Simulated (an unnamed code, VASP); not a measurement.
## Cross-check of NiS2 between VASP and the unnamed code

One calculation is typed for both programs; each brings its own data sets. How far apart do they land? Of the first pair: The structure shown is the start of the unnamed-code relaxation below; VASP solves that cell, so the two are compared at the walk's first step.

Main program and level: unnamed code; plane waves, with VASP 6.6.1 beside it; RPBE.

## 1. The structure

The cell holds 3 atoms: 1 Ni and 2 S. Cell: a = 3.573 Å, b = 3.573 Å, c = 28.647 Å, α = 90.0°, β = 90.0°, γ = 60.0°. Vacuum lies along c. The height across the vacuum is the one that the program set for its solve, not the one typed.

## 2. The unnamed code: relaxation, RPBE

The unnamed code runs on its default PAW (the set named soft_2) files.

The two programs are compared at the cell with which this relaxation starts, whose forces are those of its first step.

File input.yaml:

```yaml
crystal:
  lattice:
    - [3.5732378597, 0.0, 0.0]
    - [1.7866189298, 3.0945147603, 0.0]
    - [0.0, 0.0, 17.90212731]
  atoms:
    - { symbol: Ni, position: [0.3333333333, 0.3333333333, 0.5], spin: 1.0 }
    - { symbol: S, position: [0.0, 0.0, 0.5676938] }
    - { symbol: S, position: [0.6666666667, 0.6666666667, 0.4323062] }
  periodic: [true, true, false]
magnetization:
  spin_polarized: true
kpoints:
  mp_grid: { grid: [7, 7, 1] }
scf:
  occupations: { method: fermi_dirac, width: 0.05 }
hamiltonian:
  xc: rpbe
output:
  forces: true
  stress: true
  write_density: true
  write_potential: true
  elf: true
  volumetric_format: npy
relax:
  f_tol: 0.02
  max_steps: 50
  cell: {}
```

The run is started by

```bash
> dft run input.yaml --threads 1 --pin off --max-ram 4096MiB --backend cpu --events-out ev --progress --plain --runs-dir out
```

Numbers of over 12 decimals in the logs are rounded to 6 here.

The log of the run:

```text
Warning: crystal.periodic: the lattice vector that does not repeat stood 0.000° off the slab's normal, 17.902 Å along it as the deck builds it. The run solves the slab on a vector along the normal, 28.647 Å long, with every atom where it was (on the deck's vector they left 15.48 Å outside them, and the widest stretch free of ions among them is 1.21 Å). A fractional position that the run reports is one of the run's ce [...]
crystal.periodic: the lattice vector that does not repeat stood 0.000° off the slab's normal, 17.902 Å along it as the deck builds it. The run solves the slab on a vector along the normal, 28.647 Å long, with every atom where it was (on the deck's vector they left 15.48 Å outside them, and the widest stretch free of ions among them is 1.21 Å). A fractional position that the run reports is one of the run's cell, which [...]
Engine: dft, aarch64-unknown-linux-gnu
Pseudopotentials: kind: paw
Pseudopotential: Ni, paw, valence charge 18, recommended cutoff 420 eV (normal), Ni.paw
Pseudopotential: S, paw, valence charge 6, recommended cutoff 420 eV (normal), S.paw
Functional definition: RPBE
  parameter kappa = 0.804
  parameter beta = 0.066725
  exchange = rpbe_x(kappa = kappa, mu = beta*pi^2/3)
  correlation = pbe_c(beta = beta)
Crystal: 3 atoms, lattice volume = 316.767 Å³
Basis set: ecut = 420 eV, 6113 PW (Γ), exchange–correlation on 48×48×384 points (8 copies of the dense FFT grid, shifted against one another)
Bands: 20, of which v1, the nominal top of the filled ones, is band 15 counted from 1 (14 counted from 0)
Symmetry: 12 space group operations
Space group: P-3m1 (ITA 164), of the structure as read, at distance tolerance 6.8e-5 Å
Magnetic group: BNS 164.85 (UNI 1315), of the structure as read, at distance tolerance 6.8e-5 Å
k-points: 8 of 49
Non-local potential: Ni, projectors of the file, l = 0: 3, l = 1: 2, l = 2: 3, l = 3: 1
Non-local potential: S, projectors of the file, l = 0: 2, l = 1: 2, l = 2: 2
PAW form: soft (Blöchl's): semilocal exchange-correlation on the pseudo side does not see the compensation charge
PAW frozen core: Ni, regenerated for the run's functional, and the local potential with it (the file was generated under x = pbe(κ = 0.804, μ = 0.219515), c = pbe(β = 0.066725))
PAW frozen core: S, regenerated for the run's functional, and the local potential with it (the file was generated under x = pbe(κ = 0.804, μ = 0.219515), c = pbe(β = 0.066725))
PAW one-centre angular grid: Ni, 590 points (default); XC on 64 Gauss nodes
PAW one-centre angular grid: S, 110 points (default); XC on 64 Gauss nodes
Initial density: superposition of atomic densities (neutral atoms: chi_scale 0, normalization atom)
Starting moments: Σ|m| = 1 μB on 1 of 3 sites
Initial wavefunctions: pseudopotential atomic-orbital guess
[...]
preconditioner: auto → none  [insulator: Δε(μ)=0.753 eV  Ē_g=9.194 eV  σ=0.050 eV  W_gap=1.00  n_scr=16 (ndim 8)  ℏωp=10.3 eV  f_vac=0.786  D(μ)=0.00/eV (n_scr^D=0)  ε∞_Penn≈2.3]
SCF iter   2: F=—  HF=-7656.496906 eV  |F-HF|=—  |Δ(HF+E_count)|=   2.66e-5  Δρ=1.26e-4 (↑1.26e-4 ↓1.26e-4)  dr2=1.57e-4  dr2_m=8.30e-13  M=0.000 μB ∫|m|=0.000 μB  β_m=0.34  ethr=3.10e-7  ⟨swp⟩=3.2  Hψ=728  notcnv=0
SCF iter   3: F=—  HF=-7656.496907 eV  |F-HF|=—  |Δ(HF+E_count)|=   1.91e-6  Δρ=3.45e-5 (↑3.45e-5 ↓3.45e-5)  dr2=7.21e-6  dr2_m=1.03e-12  M=0.000 μB ∫|m|=0.000 μB  β_m=0.38  ethr=3.10e-7  ⟨swp⟩=2.9  Hψ=620  notcnv=0
SCF iter   4: F=—  HF=-7656.496912 eV  |F-HF|=—  |Δ(HF+E_count)|=   4.55e-6  Δρ=7.81e-6 (↑7.77e-6 ↓7.81e-6)  dr2=7.66e-7  dr2_m=4.44e-12  M=0.000 μB ∫|m|=0.000 μB  β_m=0.49  ethr=2.40e-8  ⟨swp⟩=1.9  Hψ=408  notcnv=0
SCF iter   5: F=—  HF=-7656.496919 eV  |F-HF|=—  |Δ(HF+E_count)|=   6.78e-6  Δρ=9.88e-6 (↑9.88e-6 ↓9.84e-6)  dr2=1.29e-6  dr2_m=1.98e-12  M=0.000 μB ∫|m|=0.000 μB  β_m=0.58  ethr=2.55e-9  ⟨swp⟩=3.2  Hψ=660  notcnv=0
SCF iter   6: F=—  HF=-7656.496923 eV  |F-HF|=—  |Δ(HF+E_count)|=   4.38e-6  Δρ=7.55e-6 (↑7.55e-6 ↓7.53e-6)  dr2=5.72e-7  dr2_m=6.47e-13  M=0.000 μB ∫|m|=0.000 μB  β_m=0.67  ethr=2.55e-9  ⟨swp⟩=2.6  Hψ=565  notcnv=0
SCF iter   7: F=—  HF=-7656.496925 eV  |F-HF|=—  |Δ(HF+E_count)|=   2.06e-6  Δρ=1.18e-6 (↑1.18e-6 ↓1.18e-6)  dr2=1.19e-8  dr2_m=1.32e-13  M=-0.000 μB ∫|m|=0.000 μB  β_m=0.84  ethr=1.91e-9  ⟨swp⟩=2.9  Hψ=698  notcnv=0
SCF iter   8: F=—  HF=-7656.496925 eV  |F-HF|=—  |Δ(HF+E_count)|=   8.52e-8  Δρ=5.77e-7 (↑5.77e-7 ↓5.71e-7)  dr2=2.68e-9  dr2_m=4.80e-14  M=0.000 μB ∫|m|=0.000 μB  β_m=0.74  ethr=3.96e-11  ⟨swp⟩=3.5  Hψ=764  notcnv=0
SCF iter   9: F=—  HF=-7656.496925 eV  |F-HF|=—  |Δ(HF+E_count)|=  4.78e-10  Δρ=5.82e-8 (↑5.53e-8 ↓5.82e-8)  dr2=4.52e-11  dr2_m=1.14e-14  M=0.000 μB ∫|m|=0.000 μB  β_m=0.77  ethr=8.93e-12  ⟨swp⟩=3.3  Hψ=659  notcnv=0
SCF iter  10: F=—  HF=-7656.496925 eV  |F-HF|=—  |Δ(HF+E_count)|=  4.76e-10  Δρ=6.24e-9 (↑5.57e-9 ↓6.24e-9)  dr2=2.16e-13  dr2_m=9.54e-15  M=-0.000 μB ∫|m|=0.000 μB  β_m=0.77  ethr=1.00e-12  ⟨swp⟩=2.4  Hψ=533  notcnv=0
SCF iter  11: F=-7656.496925 eV  HF=-7656.496925 eV  |F-HF|=7.28e-12  |Δ(HF+E_count)|=  1.82e-12  Δρ=2.61e-9 (↑2.43e-9 ↓2.61e-9)  dr2=8.20e-14  dr2_m=1.98e-16  M=-0.000 μB ∫|m|=0.000 μB  ethr=1.00e-12  ⟨swp⟩=8.6  Hψ=2021  notcnv=0
the starting moments were not kept: the SCF closed with an absolute magnetisation of 1.0e-8 μB, where they sum to 1 μB in size (1 site). That is at most 0.1 of that sum. Measured as dr2_m measures the in/out step, that magnetisation stands 1.8e-17 eV from none, at or under the dr2_threshold of 1.9e-11 eV: it is no larger than a step whose dr2_m would equal this threshold.
SCF 6 converged in 11 iterations: F = -7656.496925 eV  dr2 = 8.20e-14
relax step   6: F+E_penalty+E_count = -7656.49692530 eV  Δ(F+E_penalty+E_count) = +1.137e-3 eV  max|allowed force component| = 8.184e-5 eV/Å  Δτ_max = 0.0000 Å  P = +0.008 N/m  Ω = 283.476 Å³  fix = [c, alpha, beta]  reactions: c +0.000 N/m  stress off target by 7.74e-3 N/m on what of the cell is left free  SCF on the basis re-selected at this cell (its energy is not comparable with the rows above)  (11 SCF iters)
basis re-selected at this cell: Δ(F+E_penalty+E_count) = +1.137e-3 eV, ΔP = +0.008 N/m vs the last step (what re-selecting the basis moved, of the pressure what is left beyond the Pulay correction that the steps carried, after the strain that the cell walked since its last selection, with what the two solves' SCF thresholds leave and, on support functions, any second-order correction that the steps lacked; it is no m [...]
WARN: The input density's exchange-correlation potential varies sharply where the density is thin. Do not read a vacuum level from v_tot or v_xc, or from such a field of the output density. On a cell that repeats whose density bears no net charge and no dipole along the vacuum's axis use v_es (v_loc + v_h of the components); under efield.dipole_correction with no amplitude use v_es + v_field, which holds any external [...]
SCF converged after 11 iterations
Magnetization: -0.0000 μB (15.0000 up, 15.0000 down)
Absolute magnetization: 0.0000 μB (∫|ρ↑−ρ↓|, with the PAW one-centre terms)
Spin contamination: 0.0000 ħ² per cell (⟨S²⟩ above its minimum at these occupations)
Per-site moments (μB) at R_I (Å): [(1.4489543751289355e-9, 0.939711), (-1.2872466385670322e-9, 0.939711), (-1.2872466559814973e-9, 0.939711)]
Free energy (F): -7656.496925 eV
Harris-Foulkes:  -7656.496925 eV  (|F-HF|=7.28e-12)
Internal energy: -7656.496838 eV  (E = F + TS)
E sigma→0 (E₀):  -7656.496882 eV
Entropy (-TS):   -0.000087 eV (-0.029 meV/atom)
Fermi energy:    -5.475949 eV
--- Per-component energies (eV) ---
  E_band       = -868.880916
  E_kinetic    = 491.502824
  E_local      = -55447.455971  (includes V_loc(G=0)·N_el)
  E_nonlocal   = 686.598638
  E_hartree    = 27104.469886
  E_xc         = -278.293562
  E_vxc        = -282.426436  (∫ρ·V_xc dr)
  E_paw        = -2837.491367  (= ΣΔE_a)
  E_vpaw       = -526.040246  (= ΣTr[D̂ρ^β])
  E_aug_tail   = 0.000523  (compensation charges beyond the density's cutoff)
  E_ewald      = 22624.289671
  E_core_change = -0.117482  (= ΣΔE_core)
  E_smearing   = -0.000087  (= −TS)
  E_closure    = 0.000000  (closes the sum)
  Σ components = -7656.496925   (vs F -7656.496925, Δ=0.00e0)
--- Forces (eV/Å), atoms counted from 1 ---
  atom   1  Ni    -0.00000000     0.00000000     0.00000000
  atom   2  S     -0.00000000    -0.00000000     0.00008184
  atom   3  S     -0.00000000     0.00000000    -0.00008184
  max |Σ_I F_I| component: 2.02e-18 eV/Å
--- 2D stress c σ (N/m, compression-positive) ---
        0.007737      -0.000000      -0.000000
       -0.000000       0.007737       0.000000
       -0.000000       0.000000       0.000000
  P = ½ c Tr σ = 0.0077 N/m
--- Band table (eV; the first three rows and the last of 16) ---
  k-point 0 ↑: bands = [... 11 lower, -7.0242, -6.4419, -5.8162, -5.8162, -3.9847, -3.9847, -0.6642, -0.5009, ... 1 higher]
  k-point 1 ↑: bands = [... 11 lower, -7.3426, -6.4014, -6.1138, -6.0561, -4.7877, -4.0921, -0.2843, -0.1749, ... 1 higher]
  k-point 2 ↑: bands = [... 11 lower, -7.7030, -7.0669, -6.7477, -6.4265, -5.0200, -4.1516, 0.1349, 0.6769, ... 1 higher]
  k-point 7 ↓: bands = [... 11 lower, -8.2097, -7.8218, -7.3032, -6.9343, -5.0653, -4.6287, 1.2889, 2.1460, ... 1 higher]
  the weakly bound empty levels are not read free of the cell's end (no_gap_told)
--- Relaxed structure (5 steps of the walk, 5 accepted, 1 SCFs on fresh bases) ---
  F+E_penalty+E_count = -7656.49692530 eV   max|allowed force component| = 8.184e-5 eV/Å   (the final SCF, on the basis selected at the relaxed cell)
  cell:  # Å, volume = 283.4761 Å³
    - [3.380258, 2.7308548595061104e-11, 0]
    - [1.690129, 2.927390, 0]
    - [0, 0, 28.647452]
  atoms:
    - { symbol: Ni, position: [0.333333, 0.333333, 0.312456] }
    - { symbol: S, position: [0, 0, 0.353477] }
    - { symbol: S, position: [0.666667, 0.666667, 0.271435] }
```

Run time: 58 s. Hardware: 1 thread of Arm Neoverse V1, shared host; peak memory 0.54 GiB.

[end of part 1 of 2]

[Lines on the potential files, build, host, timing and source positions are cut from VASP's logs without a mark.]

[Logs are printed without paths, hosts, clocks, repeated set-up lines and the standing remarks that a program may print on its own settings, such as how far it seeks lower states.]

[Hosts, paths, dates, database ids (printed as entryN), source tags and the programs' standing remarks are cut or masked in the printed files.]

[VASP runs that did not converge can be left out without a line of their own.]
